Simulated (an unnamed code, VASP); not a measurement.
## Ba7Al24Si25O93 (glassy 57SiO2-27Al2O3-16BaO (mol %)): VASP beside the unnamed code

Aim: how closely do two programs agree when they are given the same cell, functional and k mesh? The cell is taken from a series of runs on this material, whose earlier steps may have relaxed, scaled, displaced or heated it; both programs get it as it stands.

Main program and level: unnamed code; plane waves, with VASP 6.6.1 beside it; PBE.

### 1. Starting point

The cell holds 149 atoms: 25 Si, 24 Al, 7 Ba and 93 O. Cell: a = 13.216 Å, b = 13.216 Å, c = 13.216 Å, α = 90.0°, β = 90.0°, γ = 90.0°. As first built, before any earlier steps moved the atoms or strained the cell (in the runner's words): 149 atoms (25 Si, 24 Al, 7 Ba, 93 O) placed at random at 2.73 g/cm^3, melted at 4000 K for 10 ps at fixed volume with the Morse and Coulomb pair potential with partial charges (Pedone, Malavasi, Menziani, Cormack and Segre, J. Phys. Chem. B 110, 11780 (2006)). Quenched from 4000 K to 300 K at 25 K/ps and fixed volume, held 5 ps.

### 2. VASP: single point, PBE

With cell and atoms fixed, the geometry can't cause a difference; cores, projectors, grids and the points listed under the comparison can.

Lines of VASP's logs that name or quote its potential files are left out.

Input file INCAR:

```
SYSTEM = Ba7Al24Si25O93
PREC = Accurate
ENCUT = 600
EDIFF = 1E-06
NELM = 120
ISMEAR = 0
SIGMA = 0.01
LREAL = Auto
ALGO = Normal
GGA = PE
NBANDS = 504
LORBIT = 11
LWAVE = .FALSE.
LCHARG = .FALSE.
ISIF = 2
LASPH = .TRUE.
GGA_COMPAT = .FALSE.
EFERMI = MIDGAP
```

Input file POSCAR:

```
Ba7Al24Si25O93
1.0
   13.2156000000      0.0000000000      0.0000000000
    0.0000000000     13.2156000000      0.0000000000
    0.0000000000      0.0000000000     13.2156000000
Si Al Ba O
25 24 7 93
Direct
    0.3587900000      0.5573700000      0.7036700000
    0.6327500000      0.4749600000      0.0435300000
    0.8082500000      0.3448600000      0.0002600000
    0.1850200000      0.7219200000      0.0195500000
    0.4766600000      0.3530100000      0.7635900000
    0.6634400000      0.6966200000      0.7785200000
    0.2125400000      0.1214400000      0.3352600000
    0.9479000000      0.7904300000      0.3623800000
    0.6801200000      0.5864600000      0.5705100000
    0.2951800000      0.5390400000      0.9217600000
    0.9538300000      0.7595600000      0.7161300000
    0.3158100000      0.2454600000      0.6141500000
    0.8514600000      0.7236900000      0.1513800000
    0.6151300000      0.6715600000      0.1690800000
    0.2791100000      0.8749400000      0.8569500000
    0.7978700000      0.0584500000      0.0685600000
    0.6599800000      0.1706900000      0.9163200000
    0.1647800000      0.8232100000      0.6497200000
    0.5567300000      0.8525300000      0.5292900000
    0.2028000000      0.1074500000      0.9027000000
    0.8695900000      0.2505400000      0.1920300000
    0.0583700000      0.1299100000      0.7131200000
    0.3163800000      0.2569100000      0.1849300000
    0.0102500000      0.9966000000      0.2760700000
    0.6737300000      0.0579200000      0.5382100000
    0.6618200000      0.2206600000      0.6911000000
    0.0197900000      0.4273600000      0.9013100000
    0.9722000000      0.7979700000      0.9519400000
    0.9021300000      0.2719100000      0.6172700000
    0.9883400000      0.5803400000      0.0420900000
[... 113 atom lines left out ...]
    0.8664700000      0.7917100000      0.0493100000
    0.0109100000      0.9222500000      0.9360600000
    0.8563700000      0.8190100000      0.6512000000
    0.1451100000      0.1194000000      0.7951700000
    0.9662300000      0.0676100000      0.7593200000
    0.0572600000      0.5332200000      0.5356300000
```

Input file KPOINTS:

```
Automatic mesh
0
Gamma
1 1 1
0 0 0
```

The projector-augmented-wave data sets are Si, Al, Ba_sv and O (PBE family, release 64).

Run with:

```
export OMP_NUM_THREADS=3
mpirun -np 1 vasp_gam
```

Numbers of over 12 decimals in the logs are rounded to 6 here.

What it wrote:

```text
[banner, memory and clock lines left out]
running    1 mpi-ranks, on    1 nodes
[...]
Offloading initialized ...    1 GPUs detected
[...]
LDA part: xc-table for (Slater+PW92), standard interpolation
 POSCAR, INCAR and KPOINTS ok, starting setup
[...]
entering main loop
       N       E                     dE             d eps       ncg     rms          rms(c)
DAV:   1     0.803695839151E+04    0.80370E+04   -0.49104E+05  1024   0.171E+03
DAV:   2    -0.474014234558E+03   -0.85110E+04   -0.82125E+04  1248   0.383E+02
DAV:   3    -0.126278975965E+04   -0.78878E+03   -0.78354E+03  1168   0.124E+02
DAV:   4    -0.128585566240E+04   -0.23066E+02   -0.22958E+02  1216   0.212E+01
[...]
DAV:  19    -0.111566453221E+04    0.75422E-05   -0.17106E-05  1136   0.907E-03    0.104E-02
DAV:  20    -0.111566452933E+04    0.28797E-05   -0.11815E-05  1080   0.807E-03    0.480E-03
DAV:  21    -0.111566452911E+04    0.22557E-06   -0.65209E-06  1136   0.508E-03
   1 F= -.11156645E+04 E0= -.11156645E+04  d E =0.000000E+00
```

Parts of OUTCAR (step 2):

```text
  Total       20.7934170      6.6448183    -25.5063056     -3.9518967     13.1233794     15.2937729
  in kB       14.4336374      4.6124645    -17.7050634     -2.7431876      9.1095225     10.6160893
  external PRESSURE =       0.4470128 kB  Pullay stress =       0.0000000 kB

 POSITION                                       TOTAL-FORCE (eV/Angst)
 -----------------------------------------------------------------------------------
      4.74163      7.36598      9.29942         2.497749     -0.723836     -3.234998
      8.36217      6.27688      0.57528        -0.181125      0.088661      1.654545
[...]
4.05362      1.61838      8.29609        -0.651957     -0.576507     -0.916561
      7.14528      2.31617     12.52297         0.551083      0.433533      0.882724
      3.80596      5.75315     12.97124         0.942293      0.032732      0.071218
      8.43512      7.27294      1.92736         0.315297     -1.053683     -0.134921
      0.37070     11.71338      4.55938         0.401750      0.794271     -1.300912
     10.81776      1.85758      2.04591         0.346514      1.150688      0.699550
      7.18929      9.36484     11.03912         0.768529     -0.008275     -0.099484
      0.19850      3.24602      9.30563        -0.007267      1.418118     -0.436932
      4.46172      4.34701      3.64169         0.966832      2.132404      1.116365
      0.80073      9.49158      0.20207        -1.721466     -0.696612      0.062913
      6.05552      4.34344     11.63871        -1.208611      1.739368     -1.833488
[...]
-----------------------------------------------------------------------------------
    total drift:                               -0.013660      0.006016      0.021280

  FREE ENERGIE OF THE ION-ELECTRON SYSTEM (eV)
  ---------------------------------------------------
  free  energy   TOTEN  =     -1115.6645291082 eV

  energy  without entropy=    -1115.6645291082  energy(sigma->0) =    -1115.66452911

[... 3 further parts left out ...]
[key lines of the parts left out:]
E-fermi :   2.9822
```

Harder data sets than Ba_sv exist (the GW ones), and pressures, volumes and forces can shift noticeably with them.

### 3. The unnamed code: single point, PBE

The unnamed code runs on its default PAW (the set named soft_2) files.

The same cell, functional and mesh now go to the unnamed code, which takes its cutoff from its data sets.

Input file input.yaml:

```yaml
crystal:
  lattice:
    - [13.2156, 0.0, 0.0]
    - [0.0, 13.2156, 0.0]
    - [0.0, 0.0, 13.2156]
  atoms:
    - { symbol: Si, position: [0.35879, 0.55737, 0.70367] }
    - { symbol: Si, position: [0.63275, 0.47496, 0.04353] }
    - { symbol: Si, position: [0.80825, 0.34486, 0.00026] }
    - { symbol: Si, position: [0.18502, 0.72192, 0.01955] }
    - { symbol: Si, position: [0.47666, 0.35301, 0.76359] }
    - { symbol: Si, position: [0.66344, 0.69662, 0.77852] }
    - { symbol: Si, position: [0.21254, 0.12144, 0.33526] }
    - { symbol: Si, position: [0.9479, 0.79043, 0.36238] }
    - { symbol: Si, position: [0.68012, 0.58646, 0.57051] }
    - { symbol: Si, position: [0.29518, 0.53904, 0.92176] }
    - { symbol: Si, position: [0.95383, 0.75956, 0.71613] }
    - { symbol: Si, position: [0.31581, 0.24546, 0.61415] }
    - { symbol: Si, position: [0.85146, 0.72369, 0.15138] }
    - { symbol: Si, position: [0.61513, 0.67156, 0.16908] }
    - { symbol: Si, position: [0.27911, 0.87494, 0.85695] }
    - { symbol: Si, position: [0.79787, 0.05845, 0.06856] }
    - { symbol: Si, position: [0.65998, 0.17069, 0.91632] }
    - { symbol: Si, position: [0.16478, 0.82321, 0.64972] }
    - { symbol: Si, position: [0.55673, 0.85253, 0.52929] }
    - { symbol: Si, position: [0.2028, 0.10745, 0.9027] }
    - { symbol: Si, position: [0.86959, 0.25054, 0.19203] }
    - { symbol: Si, position: [0.05837, 0.12991, 0.71312] }
    - { symbol: Si, position: [0.31638, 0.25691, 0.18493] }
    - { symbol: Si, position: [0.01025, 0.9966, 0.27607] }
    - { symbol: Si, position: [0.67373, 0.05792, 0.53821] }
    - { symbol: Al, position: [0.66182, 0.22066, 0.6911] }
    - { symbol: Al, position: [0.01979, 0.42736, 0.90131] }
    - { symbol: Al, position: [0.9722, 0.79797, 0.95194] }
    - { symbol: Al, position: [0.90213, 0.27191, 0.61727] }
    - { symbol: Al, position: [0.98834, 0.58034, 0.04209] }
[... 113 atom lines left out ...]
    - { symbol: O, position: [0.86647, 0.79171, 0.04931] }
    - { symbol: O, position: [0.01091, 0.92225, 0.93606] }
    - { symbol: O, position: [0.85637, 0.81901, 0.6512] }
    - { symbol: O, position: [0.14511, 0.1194, 0.79517] }
    - { symbol: O, position: [0.96623, 0.06761, 0.75932] }
    - { symbol: O, position: [0.05726, 0.53322, 0.53563] }
kpoints:
  mp_grid: { grid: [1, 1, 1] }
hamiltonian:
  xc: pbe
scf:
  occupations: { method: fixed }
output:
  forces: true
  stress: true
  populations: intrinsic
  dos:
    method: { smearing: { sigma: 0.1 } }
    de: 0.1
    projected: { site_lists: { Al: [Al], Ba: [Ba], O: [O], Si: [Si] } }
  eigenvalues: true
  write_density: true
  write_potential: true
  volumetric_format: npy
```

Run with:

```
dft run input.yaml --threads 4 --pin off --max-ram 8192MiB --backend cpu --events-out ev --progress --plain --runs-dir out
```

What it wrote:

```text
Engine: dft, aarch64-unknown-linux-gnu
Pseudopotentials: kind: paw
Pseudopotential: Si, paw, valence charge 4, recommended cutoff 420 eV (normal), Si.paw
Pseudopotential: Al, paw, valence charge 3, recommended cutoff 420 eV (normal), Al.paw
Pseudopotential: Ba, paw, valence charge 10, recommended cutoff 420 eV (normal), Ba.paw
Pseudopotential: O, paw, valence charge 6, recommended cutoff 420 eV (normal), O.paw
Functional definition: PBE
  parameter kappa = 0.804
  parameter beta = 0.066725
  exchange = pbe_x(kappa = kappa, mu = beta*pi^2/3)
  correlation = pbe_c(beta = beta)
Crystal: 149 atoms, lattice volume = 2308.132 Å³
Basis set: ecut = 420 eV, 45025 PW (Γ), exchange–correlation on 180×180×180 points (8 copies of the dense FFT grid, shifted against one another)
Bands: 549, of which v1, the nominal top of the filled ones, is band 400 counted from 1 (399 counted from 0)
Symmetry: 1 space group operations
Space group: P1 (ITA 1), of the structure as read, at distance tolerance 1.3e-4 Å
k-points: 1
Non-local potential: Si, projectors of the file, l = 0: 2, l = 1: 2, l = 2: 2
Non-local potential: Al, projectors of the file, l = 0: 2, l = 1: 2, l = 2: 1
Non-local potential: Ba, projectors of the file, l = 0: 3, l = 1: 2, l = 2: 2, l = 3: 2
Non-local potential: O, projectors of the file, l = 0: 2, l = 1: 2, l = 2: 1
PAW form: soft (Blöchl's): semilocal exchange-correlation on the pseudo side does not see the compensation charge
PAW one-centre angular grid: Si, 110 points (default); XC on 64 Gauss nodes
PAW one-centre angular grid: Al, 110 points (default); XC on 64 Gauss nodes
PAW one-centre angular grid: Ba, 194 points (default); XC on 64 Gauss nodes
PAW one-centre angular grid: O, 110 points (default); XC on 64 Gauss nodes
Initial density: superposition of atomic densities (neutral atoms: chi_scale 0, normalization atom), corrected by the library's trained network
Initial wavefunctions: pseudopotential atomic-orbital guess
Functional: x = pbe(κ = 0.804, μ = 0.219515), c = pbe(β = 0.066725)
SCF iter   1: F=—  HF=-123397.256304 eV  |F-HF|=—  |Δ(HF+E_count)|=         —  Δρ=2.08e-3  dr2=1.46e-1  ethr=1.77e-3  ⟨swp⟩=5.0  Hψ=2118  notcnv=0  defer=147
preconditioner: auto → Resta (q_TF=auto, 2.287 Å⁻¹)  ε∞=3.1  [insulator: Δε(μ)=3.853 eV  Ē_g=14.882 eV  n_scr=460 (ndim 8)  ℏωp=21.7 eV  f_vac=0.182  ε∞_Penn≈3.1]
SCF iter   2: F=—  HF=-123397.256952 eV  |F-HF|=—  |Δ(HF+E_count)|=   6.48e-4  Δρ=1.10e-3  dr2=3.40e-2  ethr=1.82e-5  ⟨swp⟩=3.0  Hψ=889  notcnv=0  defer=147
SCF iter   3: F=—  HF=-123397.260223 eV  |F-HF|=—  |Δ(HF+E_count)|=   3.27e-3  Δρ=4.93e-4  dr2=9.34e-3  ethr=4.25e-6  ⟨swp⟩=3.0  Hψ=705  notcnv=0  defer=147
SCF iter   4: F=—  HF=-123397.260088 eV  |F-HF|=—  |Δ(HF+E_count)|=   1.35e-4  Δρ=1.52e-4  dr2=7.51e-4  ethr=1.17e-6  ⟨swp⟩=3.0  Hψ=712  notcnv=0  defer=147
SCF iter   5: F=—  HF=-123397.260167 eV  |F-HF|=—  |Δ(HF+E_count)|=   7.88e-5  Δρ=9.44e-5  dr2=2.05e-4  ethr=9.39e-8  ⟨swp⟩=2.0  Hψ=744  notcnv=0  defer=147
SCF iter   6: F=—  HF=-123397.260098 eV  |F-HF|=—  |Δ(HF+E_count)|=   6.81e-5  Δρ=3.75e-5  dr2=3.36e-5  ethr=2.56e-8  ⟨swp⟩=2.0  Hψ=799  notcnv=0  defer=147
SCF iter   7: F=—  HF=-123397.261203 eV  |F-HF|=—  |Δ(HF+E_count)|=   1.10e-3  Δρ=1.34e-5  dr2=4.87e-6  ethr=4.20e-9  ⟨swp⟩=2.0  Hψ=947  notcnv=0  defer=146
SCF iter   8: F=—  HF=-123397.261204 eV  |F-HF|=—  |Δ(HF+E_count)|=   1.05e-6  Δρ=9.11e-6  dr2=1.84e-6  ethr=6.09e-10  ⟨swp⟩=2.0  Hψ=797  notcnv=0  defer=146
SCF iter   9: F=—  HF=-123397.261204 eV  |F-HF|=—  |Δ(HF+E_count)|=   2.92e-7  Δρ=2.40e-6  dr2=1.60e-7  ethr=2.30e-10  ⟨swp⟩=2.0  Hψ=787  notcnv=0  defer=146
SCF iter  10: F=-123397.261204 eV  HF=-123397.261204 eV  |F-HF|=2.84e-8  |Δ(HF+E_count)|=   9.09e-9  Δρ=1.37e-6  dr2=4.78e-8  ethr=1.25e-11  ⟨swp⟩=27.0  Hψ=6210  notcnv=0
SCF 1 converged in 10 iterations: F = -123397.261204 eV  dr2 = 4.78e-8
  greatest PAW one-centre occupation: 0.955 electrons in one spin orbital (limit 2), on the Ba atom at site 53 (counted from 0), in its partial waves of l = 0
[...]
--- Band table (eV) ---
  k-point 0: bands = [... 396 lower, 2.7449, 2.8067, 2.8203, 2.8991, 6.6731, 7.6132, 7.7101, 7.8314, ... 145 higher]
--- intrinsic populations: 149 sites ---
  site symbol       q [e]
     0     Si      2.2619
     1     Si      2.2699
     2     Si      2.2682
     3     Si      2.3348
     4     Si      2.3380
     5     Si      2.3121
     6     Si      2.3216
     7     Si      2.2954
     8     Si      2.2939
     9     Si      2.2776
    10     Si      2.2677
    11     Si      2.3351
    12     Si      2.2896
    13     Si      2.3185
    14     Si      2.2929
    15     Si      2.3660
    16     Si      2.3127
    17     Si      2.2652
    18     Si      2.3659
    19     Si      2.2931
    20     Si      2.2830
    21     Si      2.2765
    22     Si      2.3010
    23     Si      2.3123
[...]
141      O      6.9715
   142      O      7.1276
   143      O      6.9804
   144      O      6.9439
   145      O      6.8810
   146      O      6.8743
   147      O      6.9082
   148      O      7.0472
  spilling = 0.000000 (of n_electrons = 800.000000)
```

It took 71 s on 4 threads of Arm Neoverse V2, shared host; peak memory 3.4 GiB.

The column dr2 measures how far the density is from self-consistency, as an energy; F and HF (Harris–Foulkes) agree once it is small.

### 4. Side by side

Known differences besides the potentials themselves: fixed occupations in the unnamed code, narrow Gaussian smearing in VASP; the cutoff is 420 eV in the unnamed code and 600 eV in VASP (PREC = Accurate, projectors in real space). Total energies have different zeros and are not compared.

Compared:

| quantity | unnamed code | VASP | difference |
| --- | --- | --- | --- |
| pressure (GPa) | 0.00 | 0.04 | -0.05 |
| gap on the k mesh (eV) | 3.774 | 3.745 | +0.029 |

Forces on 10 of the 149 atoms, those with the largest forces and the largest differences (eV/Å; atoms numbered as in POSCAR):

| atom | unnamed code x, y, z | VASP x, y, z |
| --- | --- | --- |
| Si1 | 2.486, -0.720, -3.181 | 2.498, -0.724, -3.235 |
| Si6 | -1.073, 2.575, 2.729 | -1.120, 2.587, 2.702 |
| Si20 | 0.312, -2.993, 0.598 | 0.327, -3.046, 0.574 |
| Si23 | -1.298, -2.336, -2.513 | -1.322, -2.383, -2.545 |
| Al41 | -0.770, -2.565, 1.431 | -0.805, -2.603, 1.462 |
| Al48 | -0.771, 3.017, -1.111 | -0.801, 3.052, -1.114 |
| Ba55 | -0.097, 0.203, -0.469 | 0.107, 0.268, -0.559 |
| Ba56 | -0.173, 0.234, 0.635 | -0.291, 0.165, 0.820 |
| O86 | 0.109, 0.298, 0.522 | 0.043, 0.286, 0.336 |
| O115 | -2.288, -0.703, 3.818 | -2.307, -0.713, 3.890 |

The forces differ by 35 meV/Å r.m.s., which is 3.6 % of the r.m.s. force of 0.991 eV/Å (both taken over all components). A gap on the mesh is an upper bound, since the band edges may lie between its points.

### 5. Results

* r.m.s. force difference (single point, PBE): 3.6 % of the r.m.s. force

**Reading.** The r.m.s. force difference is 3.6 % of the r.m.s. force (single point, PBE), beyond the 3 % picked in this series as the mark of a large difference. What causes the difference of the single point, PBE pair stays open here. Such differences can come from data sets, numerical settings and the points named under the comparisons, not from the functional's error against experiment.

[Lines on the potential files, build, host, timing and source positions are cut from VASP's logs without a mark.]

[Logs are printed without paths, hosts, clocks, repeated set-up lines and the standing remarks that a program may print on its own settings, such as how far it seeks lower states.]

[Hosts, paths, dates, database ids (printed as entryN), source tags and the programs' standing remarks are cut or masked in the printed files.]

[VASP runs that did not converge can be left out without a line of their own.]
